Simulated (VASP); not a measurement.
# KCl (Fm-3m) in VASP: dielectric tensor with PBEsol

Aim: the dielectric tensor of KCl with PBEsol.

All numbers are computed with VASP 6.6.1; they aren't measurements. Logs are shortened: lines on timing, memory, paths and dates and some standing lists are left out, and cuts for length are marked.

### Step 1. The cell of the first run

It takes space group Fm-3m (No. 225, cubic). The conventional cell has a = 6.293 Å, b = 6.293 Å, c = 6.293 Å, α = 90.00°, β = 90.00°, γ = 90.00°. Within 4.1 Å of K (site symmetry m-3m) lie 6 Cl at 3.15 Å. Within 4.1 Å of Cl (site symmetry m-3m) lie 6 K at 3.15 Å.

### Step 2. Dielectric tensor, PBEsol

Contents of INCAR:

```
SYSTEM = KCl
  PREC = Accurate
  ENCUT = 520
  EDIFF = 1E-8
  ISMEAR = 0
  SIGMA = 0.01
  LREAL = .False.
  LASPH = .True.
  NELM = 80
  ALGO = Normal
  ISIF = 2
  LWAVE = .False.
  LCHARG = .False.
  GGA = PS
  LEPSILON = .True.
```

Contents of KPOINTS:

```
regular mesh
0
Gamma
  8 8 8
  0 0 0
```

Contents of POSCAR:

```
KCl
1.0
    0.0000000000      3.1464700000      3.1464700000
    3.1464700000      0.0000000000      3.1464700000
    3.1464700000      3.1464700000      0.0000000000
K Cl
1 1
Direct
    0.0000000000      0.0000000000      0.0000000000
    0.5000000000      0.5000000000      0.5000000000
```

Potentials or basis: VASP PAW PBE potentials, release 64 (K_sv, Cl).

The run is started by

```sh
cat potpaw_PBE.64/K_sv/POTCAR potpaw_PBE.64/Cl/POTCAR > POTCAR
mpirun -np 1 vasp_std > vasp.out
```

OUTCAR:

```text
SYSTEM = KCl
   PREC = Accurate
   ENCUT = 520
   EDIFF = 1E-8
   ISMEAR = 0
   LREAL = .False.
   LASPH = .True.
   NELM = 80
   ISIF = 2
   GGA = PS
   LEPSILON = .True.

 ion  position               nearest neighbor table
   1  0.000  0.000  0.000-   2 3.15   2 3.15   2 3.15   2 3.15   2 3.15   2 3.15
   2  0.500  0.500  0.500-   1 3.15   1 3.15   1 3.15   1 3.15   1 3.15   1 3.15

  LATTYP: Found a face centered cubic cell.
 ALAT       =     6.2929400000

  Lattice vectors:

 A1 = (   0.0000000000,   3.1464700000,   3.1464700000)
 A2 = (   3.1464700000,   0.0000000000,   3.1464700000)
 A3 = (   3.1464700000,   3.1464700000,   0.0000000000)

Analysis of symmetry for initial positions (statically):
=====================================================================
 Subroutine PRICEL returns:
 Original cell was already a primitive cell.

 Routine SETGRP: Setting up the symmetry group for a
 face centered cubic supercell.

 Subroutine GETGRP returns: Found 48 space group operations
 (whereof 48 operations were pure point group operations)
 out of a pool of 48 trial point group operations.

The static configuration has the point symmetry O_h .

Analysis of symmetry for dynamics (positions and initial velocities):
=====================================================================
 Subroutine PRICEL returns:
 Original cell was already a primitive cell.

 Routine SETGRP: Setting up the symmetry group for a
 face centered cubic supercell.

 Subroutine GETGRP returns: Found 48 space group operations
 (whereof 48 operations were pure point group operations)
 out of a pool of 48 trial point group operations.

The dynamic configuration has the point symmetry O_h .

 Subroutine INISYM returns: Found 48 space group operations
 (whereof 48 operations are pure point group operations),
 and found     1 'primitive' translations

----------------------------------------------------------------------------------------

                                     Primitive cell

  volume of cell :      62.3018

  direct lattice vectors                    reciprocal lattice vectors
     0.000000000  3.146470000  3.146470000    -0.158908237  0.158908237  0.158908237
     3.146470000  0.000000000  3.146470000     0.158908237 -0.158908237  0.158908237
     3.146470000  3.146470000  0.000000000     0.158908237  0.158908237 -0.158908237

  length of vectors
     4.449780548  4.449780548  4.449780548     0.275237140  0.275237140  0.275237140

  position of ions in fractional coordinates (direct lattice)
     0.000000000  0.000000000  0.000000000
     0.500000000  0.500000000  0.500000000

  ion indices of the primitive-cell ions
   primitive index   ion index
                 1           1
                 2           2

----------------------------------------------------------------------------------------

 KPOINTS: regular mesh

Automatic generation of k-mesh.
 Grid dimensions read from file:
 generate k-points for:    8    8    8

 Generating k-lattice:

  Cartesian coordinates                     Fractional coordinates (reciprocal lattice)
    -0.019863530  0.019863530  0.019863530     0.125000000  0.000000000  0.000000000
     0.019863530 -0.019863530  0.019863530     0.000000000  0.125000000  0.000000000
     0.019863530  0.019863530 -0.019863530     0.000000000  0.000000000  0.125000000

  Length of vectors
     0.034404642  0.034404642  0.034404642

  Shift w.r.t. Gamma in fractional coordinates (k-lattice)
     0.000000000  0.000000000  0.000000000

 Subroutine IBZKPT returns following result:
[... 79 lines left out ...]
   LRPA    =     F    only Hartree local field effects (RPA)
 non-spin polarized calculation
 Gauss-broadening in eV      SIGMA  =   0.01
  energy-cutoff  :      520.00
  volume of cell :       62.30
 maximum number of plane-waves:      1700
 NGX is ok and might be reduce to    36
   NGX = 17   NGY = 17   NGZ = 17

--------------------------------------- Ionic step        1  -------------------------------------------

 number of electron      16.0000001 magnetization

 E-fermi :  -1.8196     XC(G=0):  -7.7200

 val. band max:       -1.9056891668   @ k =   0.0000   0.0000   0.0000
 cond. band min:       3.1170008971   @ k =   0.0000   0.0000   0.0000
 fundamental gap:      5.0226900640
 Fermi energy:        -1.8196008185

 k-point     1 :       0.0000    0.0000    0.0000
  band No.  band energies     occupation
      1     -28.9501      2.00000
      2     -13.9968      2.00000
      3     -12.4765      2.00000
      4     -12.4765      2.00000
      5     -12.4765      2.00000
      6      -1.9057      2.00000
      7      -1.9057      2.00000
      8      -1.9057      2.00000
      9       3.1170      0.00000
     10       6.3892      0.00000
     11       6.3892      0.00000
     12       6.3892      0.00000
[... 331 lines left out ...]
 k-point    24 :      -0.3750    0.2500    0.1250
  band No.  band energies     occupation
      1     -28.9374      2.00000
      2     -14.0908      2.00000
      3     -12.5332      2.00000
      4     -12.5106      2.00000
      5     -12.3290      2.00000
      6      -2.7712      2.00000
      7      -2.3188      2.00000
      8      -2.2458      2.00000
      9       5.8000      0.00000
     10       6.3184      0.00000
     11       8.0727      0.00000
     12       8.1782      0.00000

 [... further k-points ...]

  FORCE on cell =-STRESS in cart. coord.  units (eV):
  Direction    XX          YY          ZZ          XY          YZ          ZX
  --------------------------------------------------------------------------------------
  -------------------------------------------------------------------------------------
  Total       -0.1450144     -0.1450144     -0.1450144      0.0000000      0.0000000      0.0000000
  in kB       -3.7292452     -3.7292452     -3.7292452      0.0000000      0.0000000      0.0000000
  external PRESSURE =      -3.7292452 kB  Pullay stress =       0.0000000 kB

 VOLUME and BASIS-vectors are now :
 -----------------------------------------------------------------------------
  energy-cutoff  :      520.00
  volume of cell :       62.30
      direct lattice vectors                 reciprocal lattice vectors
     0.000000000  3.146470000  3.146470000    -0.158908237  0.158908237  0.158908237
     3.146470000  0.000000000  3.146470000     0.158908237 -0.158908237  0.158908237
     3.146470000  3.146470000  0.000000000     0.158908237  0.158908237 -0.158908237

 POSITION                                       TOTAL-FORCE (eV/Angst)
 -----------------------------------------------------------------------------------
      0.00000      0.00000      0.00000        -0.000000     -0.000000     -0.000000
      3.14647      3.14647      3.14647         0.000000      0.000000      0.000000
 -----------------------------------------------------------------------------------
    total drift:                                0.000000      0.000000      0.000000

  FREE ENERGIE OF THE ION-ELECTRON SYSTEM (eV)
  ---------------------------------------------------
  free  energy   TOTEN  =        -7.0220420160 eV

  energy  without entropy=       -7.0220420160  energy(sigma->0) =       -7.02204202

 HEAD OF MICROSCOPIC STATIC DIELECTRIC TENSOR (INDEPENDENT PARTICLE, excluding Hartree and local field effects)
 ------------------------------------------------------
           2.619308    -0.000000    -0.000000
           0.000000     2.619308    -0.000000
           0.000000     0.000000     2.619308
 ------------------------------------------------------

 Free energy of the ion-electron system (eV)
  ---------------------------------------------------
  ---------------------------------------------------
  free energy    TOTEN  =        -0.26637486 eV

  energy without entropy =       -0.26637486

------------------------ aborting loop because EDIFF is reached ----------------------------------------

--------------------------------------- Ionic step        2  -------------------------------------------

------------------------ aborting loop because EDIFF is reached ----------------------------------------

--------------------------------------- Ionic step        3  -------------------------------------------

 Free energy of the ion-electron system (eV)
  ---------------------------------------------------
  ---------------------------------------------------
  free energy    TOTEN  =        -0.26637460 eV

  energy without entropy =       -0.26637460

------------------------ aborting loop because EDIFF is reached ----------------------------------------

 PIEZOELECTRIC TENSOR FIELD DIRECTION 3  (e Angst)
 -----------------------------------------------------------------------------
    -0.00012  0.00000 -0.00000           (  0.00000  0.00000  0.00000)
     0.00000 -0.00012 -0.00000           (  0.00000  0.00000 -0.00000)
     0.00000 -0.00000 -0.00054           (  0.00000 -0.00000  0.00000)

 PIEZOELECTRIC TENSOR FIELD DIRECTION 3  (C/m^2)
 -----------------------------------------------------------------------------
    -0.00003  0.00000 -0.00000
     0.00000 -0.00003 -0.00000
     0.00000 -0.00000 -0.00014

 MACROSCOPIC STATIC DIELECTRIC TENSOR (including local field effects in DFT)
 ------------------------------------------------------
           2.362106     0.000000     0.000000
           0.000000     2.362106    -0.000000
          -0.000000     0.000000     2.362106
 ------------------------------------------------------

 PIEZOELECTRIC TENSOR (including local field effects)  for field in x, y, z        (e  Angst)
          XX          YY          ZZ          XY          YZ          ZX
  --------------------------------------------------------------------------------
  x     0.00000     0.00000     0.00000     0.00000     0.00000     0.00000
  y     0.00000     0.00000     0.00000     0.00000     0.00000     0.00000
  z     0.00000     0.00000     0.00000     0.00000     0.00000     0.00000

 PIEZOELECTRIC TENSOR (including local field effects)  for field in x, y, z        (C/m^2)
          XX          YY          ZZ          XY          YZ          ZX
  --------------------------------------------------------------------------------
  x     0.00000     0.00000     0.00000     0.00000     0.00000     0.00000
  y     0.00000     0.00000     0.00000     0.00000     0.00000     0.00000
  z     0.00000     0.00000     0.00000     0.00000     0.00000     0.00000

 BORN EFFECTIVE CHARGES (including local field effects) (in |e|, cummulative output)
 ---------------------------------------------------------------------------------
 ion    1
    1     1.12703    -0.00000     0.00000
    2     0.00000     1.12703     0.00000
    3     0.00000     0.00000     1.12703
 ion    2
    1    -1.12703     0.00000     0.00000
    2    -0.00000    -1.12703     0.00000
    3     0.00000     0.00000    -1.12703
```

Wall time 14 min (1 thread of AMD EPYC 7R43 (Zen 3), shared host); peak memory 0.26 GiB.

What came out:

```yaml
Band_gap_on_the_k_mesh: 5.02 eV
Electronic_dielectric_tensor_diagonal: 2.36
Born_charges_mean_of_the_diagonal: K +1.13; Cl -1.13 e
```

Levels at points of the mesh, in eV from the valence-band top:
```
           k point  band 6  band 7  band 8  band 9  band 10  band 11
(0.00, 0.00, 0.00)    0.00    0.00    0.00    5.02     8.29     8.29
(0.50, 0.00, 0.00)   -1.09   -0.33   -0.33    7.43     8.49    10.48
(0.50, 0.50, 0.00)   -0.68   -0.23   -0.23    6.40     8.23     9.90
```

Electronic dielectric tensor:
```
2.36 0.00 0.00
0.00 2.36 0.00
0.00 0.00 2.36
```

Born effective charge tensors (e):
atom 1, K
```
1.13 0.00 0.00
0.00 1.13 0.00
0.00 0.00 1.13
```
atom 2, Cl
```
-1.13  0.00  0.00
 0.00 -1.13  0.00
 0.00  0.00 -1.13
```

Caveat: the PAW data sets were made with another functional, which shifts forces and pressure a little.
